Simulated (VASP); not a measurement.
# Li3Pt (I4/mmm) in VASP: a series of runs

Li3Pt is run at these levels: PBEsol; tasks: single point.

Everything below comes from runs of VASP 6.6.1. Logs are shortened: lines on timing, memory, paths and dates and some standing lists are left out, and cuts for length are marked.

### Step 1. The cell of the first run

The structure is tetragonal, space group I4/mmm (No. 139). The conventional cell has a = 4.253 Å, b = 4.253 Å, c = 5.714 Å, α = 90.00°, β = 90.00°, γ = 90.00°. Li (site symmetry -4m2) has 10 Li at 2.56 to 3.01 Å and 4 Pt at 2.56 Å within 3.4 Å. Li (site symmetry 4/mmm) has 8 Li at 2.56 Å and 6 Pt at 2.86 to 3.01 Å within 3.4 Å. Within 3.4 Å of Pt (site symmetry 4/mmm) lie 14 Li at 2.56 to 3.01 Å.

### Step 2. Single point, PBEsol

INCAR

```
ALGO     = Normal         # electronic algorithm
EDIFF    = 1E-6           # SCF threshold, eV
ENCUT    = 520            # plane-wave cutoff, eV
GGA      = PS             # functional
ISIF     = 2              # what is computed and relaxed
ISMEAR   = 1              # smearing method
LASPH    = T              # aspherical terms in the spheres
LCHARG   = F              # write CHGCAR
LREAL    = F              # projectors in reciprocal space
LWAVE    = F              # write WAVECAR
NBANDS   = 18             # bands
NELM     = 80             # most SCF steps
PREC     = Accurate       # precision mode
SIGMA    = 0.2            # smearing width, eV
```

KPOINTS

```
k-points
0
Gamma
  10 10 10
```

POSCAR

```
Li3Pt
1.0
    0.0000000000      3.0074060000      2.8570357000
    3.0074060000      0.0000000000      2.8570357000
    3.0074060000      3.0074060000      0.0000000000
Li Pt
3 1
Direct
    0.2500000000      0.2500000000      0.2500000000
    0.7500000000      0.7500000000      0.7500000000
    0.5000000000      0.5000000000      0.5000000000
    0.0000000000      0.0000000000      0.0000000000
```

Potentials or basis: VASP PAW PBE potentials, release 64 (Li_sv, Pt).

Run with:

```console
$ cat potpaw_PBE.64/Li_sv/POTCAR potpaw_PBE.64/Pt/POTCAR > POTCAR
$ mpirun -np 1 vasp_std > vasp.out
```

OUTCAR:

```text
EDIFF = 1E-6
   ENCUT = 520
   GGA = PS
   ISIF = 2
   ISMEAR = 1
   LASPH = T
   LREAL = F
   NELM = 80
   PREC = Accurate

 ion  position               nearest neighbor table
   1  0.250  0.250  0.250-   4 2.56   4 2.56   4 2.56   3 2.56   4 2.56   3 2.56   3 2.56   3 2.56

   2  0.750  0.750  0.750-   3 2.56   3 2.56   3 2.56   3 2.56   4 2.56   4 2.56   4 2.56   4 2.56

   3  0.500  0.500  0.500-   1 2.56   1 2.56   1 2.56   1 2.56   2 2.56   2 2.56   2 2.56   2 2.56
                             4 2.86   4 2.86   4 3.01   4 3.01   4 3.01   4 3.01
   4  0.000  0.000  0.000-   2 2.56   2 2.56   2 2.56   1 2.56   2 2.56   1 2.56   1 2.56   1 2.56
                             3 2.86   3 2.86   3 3.01   3 3.01   3 3.01   3 3.01

  LATTYP: Found a body centered tetragonal cell.
 ALAT       =     4.2531143528
 C/A-ratio  =     1.3435028843

  Lattice vectors:

 A1 = (   0.0000000000,  -3.0074060000,  -2.8570357000)
 A2 = (   0.0000000000,   3.0074060000,  -2.8570357000)
 A3 = (   3.0074060000,   0.0000000000,   2.8570357000)

Analysis of symmetry for initial positions (statically):
=====================================================================
 Subroutine PRICEL returns:
 Original cell was already a primitive cell.

 Routine SETGRP: Setting up the symmetry group for a
 body centered tetragonal supercell.

 Subroutine GETGRP returns: Found 16 space group operations
 (whereof 16 operations were pure point group operations)
 out of a pool of 16 trial point group operations.

The static configuration has the point symmetry D_4h.

Analysis of symmetry for dynamics (positions and initial velocities):
=====================================================================
 Subroutine PRICEL returns:
 Original cell was already a primitive cell.

 Routine SETGRP: Setting up the symmetry group for a
 body centered tetragonal supercell.

 Subroutine GETGRP returns: Found 16 space group operations
 (whereof 16 operations were pure point group operations)
 out of a pool of 16 trial point group operations.

The dynamic configuration has the point symmetry D_4h.

 Subroutine INISYM returns: Found 16 space group operations
 (whereof 16 operations are pure point group operations),
 and found     1 'primitive' translations

----------------------------------------------------------------------------------------

[... 89 lines left out ...]
   ICHARG =      2    charge: 1-file 2-atom 10-const
   ISPIN  =      1    spin polarized calculation?
   LNONCOLLINEAR =      F non collinear calculations
   LSORBIT =      F    spin-orbit coupling
   LASPH  =      T    aspherical Exc in radial PAW
   ENCUT  =  520.0 eV  38.22 Ry    6.18 a.u.   7.71  7.71  7.91*2*pi/ulx,y,z
   NELM   =     80;   NELMIN=  2; NELMDL= -5     # of ELM steps
   EDIFF  = 0.1E-05   stopping-criterion for ELM
   LREAL  =      F    real-space projection
   EDIFFG = 0.1E-04   stopping-criterion for IOM
   NSW    =      0    number of steps for IOM
   IBRION =     -1    ionic relax: 0-MD 1-quasi-New 2-CG
   NFREE  =      0    steps in history (QN), initial steepest desc. (CG)
   ISIF   =      2    stress and relaxation
   ISYM   =      2    0-nonsym 1-usesym 2-fastsym
   POTIM  = 0.5000    time-step for ionic-motion
   TEBEG  =    0.0;   TEEND  =   0.0 temperature during run
   PSTRESS=    0.0 pullay stress
   NELECT =      19.0000    total number of electrons
   NUPDOWN=      -1.0000    fix difference up-down
   EMIN   =  10.00;   EMAX   =-10.00  energy-range for DOS
   EFERMI =   0.00;   METHOD = LEGACY
   ISMEAR =     1;   SIGMA  =   0.20  broadening in eV -4-tet -1-fermi 0-gaus
   EFERMI_NEDOS =   21; number of points for ismear=-14 and -15
   IALGO  =     38    algorithm
   IMIX   =      4    mixing-type and parameters
     AMIX     =   0.40;   BMIX     =  1.00
     AMIX_MAG =   1.60;   BMIX_MAG =  1.00
  volume/ion in A,a.u.               =      12.92        87.19
  Fermi-wavevector in a.u.,A,eV,Ry     =   1.172779  2.216231 18.713590  1.375410
  Thomas-Fermi vector in A             =   2.309202
   LORBIT       =      0    0 simple, 1 ext, 2 COOP (PROOUT), +10 PAW based schemes
   GGA     = PS    functional components
   LHFCALC =     F    Hartree Fock is set to
   AEXX    =    0.0000 exact exchange contribution
   IVDW    =     0    specifies the selected vdW correction
   LEPSILON=     F    determine dielectric tensor
   LRPA    =     F    only Hartree local field effects (RPA)
 non-spin polarized calculation
 Methfessel and Paxton  Order N= 1 SIGMA  =   0.20
  energy-cutoff  :      520.00
  volume of cell :       51.68
 maximum number of plane-waves:      1410
   NGX = 15   NGY = 15   NGZ = 15

 number of electron      19.0000021 magnetization

 Free energy of the ion-electron system (eV)
  ---------------------------------------------------
  ext. energy  EPLUGINS =         0.00000000
  ---------------------------------------------------
  free energy    TOTEN  =       -14.25205717 eV

  energy without entropy =      -14.25175625  energy(sigma->0) =      -14.25195687

 E-fermi :   4.3568     XC(G=0):  -9.9322

 val. band max:        4.3114521460   @ k =   0.4000   0.0000   0.1000
 cond. band min:       4.3629125776   @ k =   0.5000   0.1000   0.4000
 fundamental gap:      0.0514604315
 Fermi energy:         4.3568325034

 k-point     1 :       0.0000    0.0000    0.0000
  band No.  band energies     occupation
      1     -40.7762      2.00000
      2     -40.0910      2.00000
      3     -40.0615      2.00000
      4      -1.3420      2.00000
      5       1.3940      2.00000
      6       1.3940      2.00000
[... 481 lines left out ...]
      5       1.5159      2.00000
      6       1.6501      2.00000
[... 10 lines left out ...]
     17      17.9608      0.00000
     18      18.0506      0.00000

 [... further k-points ...]
[... 5 lines left out ...]
  --------------------------------------------------------------------------------------
  -------------------------------------------------------------------------------------
  Total        0.7229014      0.7229014      0.9333860      0.0000000      0.0000000      0.0000000
  in kB       22.4109288     22.4109288     28.9362394      0.0000000      0.0000000      0.0000000
  external PRESSURE =      24.5860324 kB  Pullay stress =       0.0000000 kB

 VOLUME and BASIS-vectors are now :
 -----------------------------------------------------------------------------
  energy-cutoff  :      520.00
  volume of cell :       51.68
      direct lattice vectors                 reciprocal lattice vectors
     0.000000000  3.007406000  2.857035700    -0.166256235  0.166256235  0.175006564
     3.007406000  0.000000000  2.857035700     0.166256235 -0.166256235  0.175006564
     3.007406000  3.007406000  0.000000000     0.166256235  0.166256235 -0.175006564

 POSITION                                       TOTAL-FORCE (eV/Angst)
 -----------------------------------------------------------------------------------
      1.50370      1.50370      1.42852        -0.000000     -0.000000      0.000000
      4.51111      4.51111      4.28555         0.000000      0.000000     -0.000000
      3.00741      3.00741      2.85704        -0.000000     -0.000000      0.000000
      0.00000      0.00000      0.00000        -0.000000     -0.000000      0.000000
 -----------------------------------------------------------------------------------
    total drift:                                0.000000     -0.000000      0.000000

  FREE ENERGIE OF THE ION-ELECTRON SYSTEM (eV)
  ---------------------------------------------------
  free  energy   TOTEN  =       -14.2520571710 eV

  energy  without entropy=      -14.2517562539  energy(sigma->0) =      -14.25195687
```

OSZICAR:

```text
N       E                     dE             d eps       ncg     rms          rms(c)
DAV:   1     0.975031906663E+02    0.97503E+02   -0.82763E+03  3728   0.108E+03
DAV:   2    -0.268329406392E+01   -0.10019E+03   -0.93189E+02  4126   0.254E+02
DAV:   3    -0.145716676978E+02   -0.11888E+02   -0.11658E+02  6838   0.535E+01
DAV:   4    -0.147938586661E+02   -0.22219E+00   -0.22158E+00  4632   0.109E+01
DAV:   5    -0.147990746737E+02   -0.52160E-02   -0.52148E-02  5466   0.133E+00    0.581E+00
DAV:   6    -0.143743955525E+02    0.42468E+00   -0.21266E+00  3948   0.102E+01    0.154E+00
DAV:   7    -0.142653602776E+02    0.10904E+00   -0.21005E-01  3948   0.355E+00    0.976E-01
DAV:   8    -0.142526672492E+02    0.12693E-01   -0.23363E-02  5010   0.922E-01    0.248E-01
DAV:   9    -0.142519805299E+02    0.68672E-03   -0.93996E-03  4788   0.625E-01    0.103E-01
DAV:  10    -0.142520414413E+02   -0.60911E-04   -0.16192E-04  4636   0.875E-02    0.418E-02
DAV:  11    -0.142520570619E+02   -0.15621E-04   -0.52152E-05  4902   0.514E-02    0.424E-03
DAV:  12    -0.142520571710E+02   -0.10907E-06   -0.10823E-06  4486   0.863E-03
   1 F= -.14252057E+02 E0= -.14251957E+02  d E =-.300917E-03
```

Run time: 57 s. Hardware: 1 thread of Intel Xeon Platinum 8488C (Sapphire Rapids), shared host; peak memory 0.23 GiB.

What came out:

```
Free energy            : -14.2521 eV
Band gap on the k mesh : zero (an odd number of electrons rules out a gap without spin polarisation)
```

Caveat: the cutoff is under 1.25 times the usual one of these potentials, so pressure, stress and relaxed cells hold a basis-set (Pulay) error; the PAW data sets were made with another functional, which shifts forces and pressure a little; spin-orbit coupling is left out, which moves the levels of the heavy elements.

### Step 3. Single point, PBEsol

This run uses another cell than the first one, of 13.15 Å³/atom.

INCAR

```
SYSTEM = Li3Pt
PREC = Accurate
ENCUT = 520
EDIFF = 1E-7
ISMEAR = 1
SIGMA = 0.2
LREAL = .False.
LASPH = .True.
NELM = 80
ALGO = Normal
ISIF = 2
LWAVE = .False.
LCHARG = .False.
GGA = PS
NBANDS = 18
```

KPOINTS

```
regular mesh
0
Gamma
  10 10 10
  0 0 0
```

Edit POSCAR of step 2 so:

```diff
@@ -2,4 +2,4 @@
 1.0
-    0.0000000000      3.0074060000      2.8570357000
-    3.0074060000      0.0000000000      2.8570357000
+    0.0000000000      3.0074060000      2.9071591333
+    3.0074060000      0.0000000000      2.9071591333
     3.0074060000      3.0074060000      0.0000000000
```

Potentials or basis: VASP PAW PBE potentials, release 64 (Li_sv, Pt).

Run with:

```console
$ cat potpaw_PBE.64/Li_sv/POTCAR potpaw_PBE.64/Pt/POTCAR > POTCAR
$ mpirun -np 1 vasp_std > vasp.out
```

OUTCAR:

```text
SYSTEM = Li3Pt
   PREC = Accurate
   ENCUT = 520
   EDIFF = 1E-7
   ISMEAR = 1
   LREAL = .False.
   LASPH = .True.
   NELM = 80
   ISIF = 2
   GGA = PS

 ion  position               nearest neighbor table
   1  0.250  0.250  0.250-   4 2.58   4 2.58   4 2.58   3 2.58   4 2.58   3 2.58   3 2.58   3 2.58

   2  0.750  0.750  0.750-   3 2.58   3 2.58   3 2.58   3 2.58   4 2.58   4 2.58   4 2.58   4 2.58

   3  0.500  0.500  0.500-   1 2.58   1 2.58   1 2.58   1 2.58   2 2.58   2 2.58   2 2.58   2 2.58
                             4 2.91   4 2.91   4 3.01   4 3.01   4 3.01   4 3.01
[... 709 lines left out ...]
  -------------------------------------------------------------------------------------
  Total        0.4328076      0.4328076      0.5599850      0.0000000     -0.0000000      0.0000000
  in kB       13.1862884     13.1862884     17.0609824      0.0000000     -0.0000000      0.0000000
  external PRESSURE =      14.4778531 kB  Pullay stress =       0.0000000 kB

 VOLUME and BASIS-vectors are now :
 -----------------------------------------------------------------------------
  energy-cutoff  :      520.00
  volume of cell :       52.59
      direct lattice vectors                 reciprocal lattice vectors
     0.000000000  3.007406000  2.907159133    -0.166256235  0.166256235  0.171989209
     3.007406000  0.000000000  2.907159133     0.166256235 -0.166256235  0.171989209
     3.007406000  3.007406000  0.000000000     0.166256235  0.166256235 -0.171989209

 POSITION                                       TOTAL-FORCE (eV/Angst)
 -----------------------------------------------------------------------------------
      1.50370      1.50370      1.45358         0.000000      0.000000     -0.000000
      4.51111      4.51111      4.36074        -0.000000     -0.000000      0.000000
      3.00741      3.00741      2.90716        -0.000000      0.000000     -0.000000
      0.00000      0.00000      0.00000        -0.000000      0.000000     -0.000000
 -----------------------------------------------------------------------------------
    total drift:                                0.000000     -0.000000      0.000000

  FREE ENERGIE OF THE ION-ELECTRON SYSTEM (eV)
  ---------------------------------------------------
  free  energy   TOTEN  =       -14.2663552576 eV

  energy  without entropy=      -14.2666256435  energy(sigma->0) =      -14.26644539
```

Run time: 56 s. Hardware: 1 thread of Intel Xeon Platinum 8488C (Sapphire Rapids), shared host; peak memory 0.23 GiB.

Results:

| Property | Result |
| --- | --- |
| Free energy | -14.2664 eV |
| Band gap on the k mesh | zero (an odd number of electrons rules out a gap without spin polarisation) |

Caveat: the cutoff is under 1.25 times the usual one of these potentials, so pressure, stress and relaxed cells hold a basis-set (Pulay) error; the PAW data sets were made with another functional, which shifts forces and pressure a little; spin-orbit coupling is left out, which moves the levels of the heavy elements.
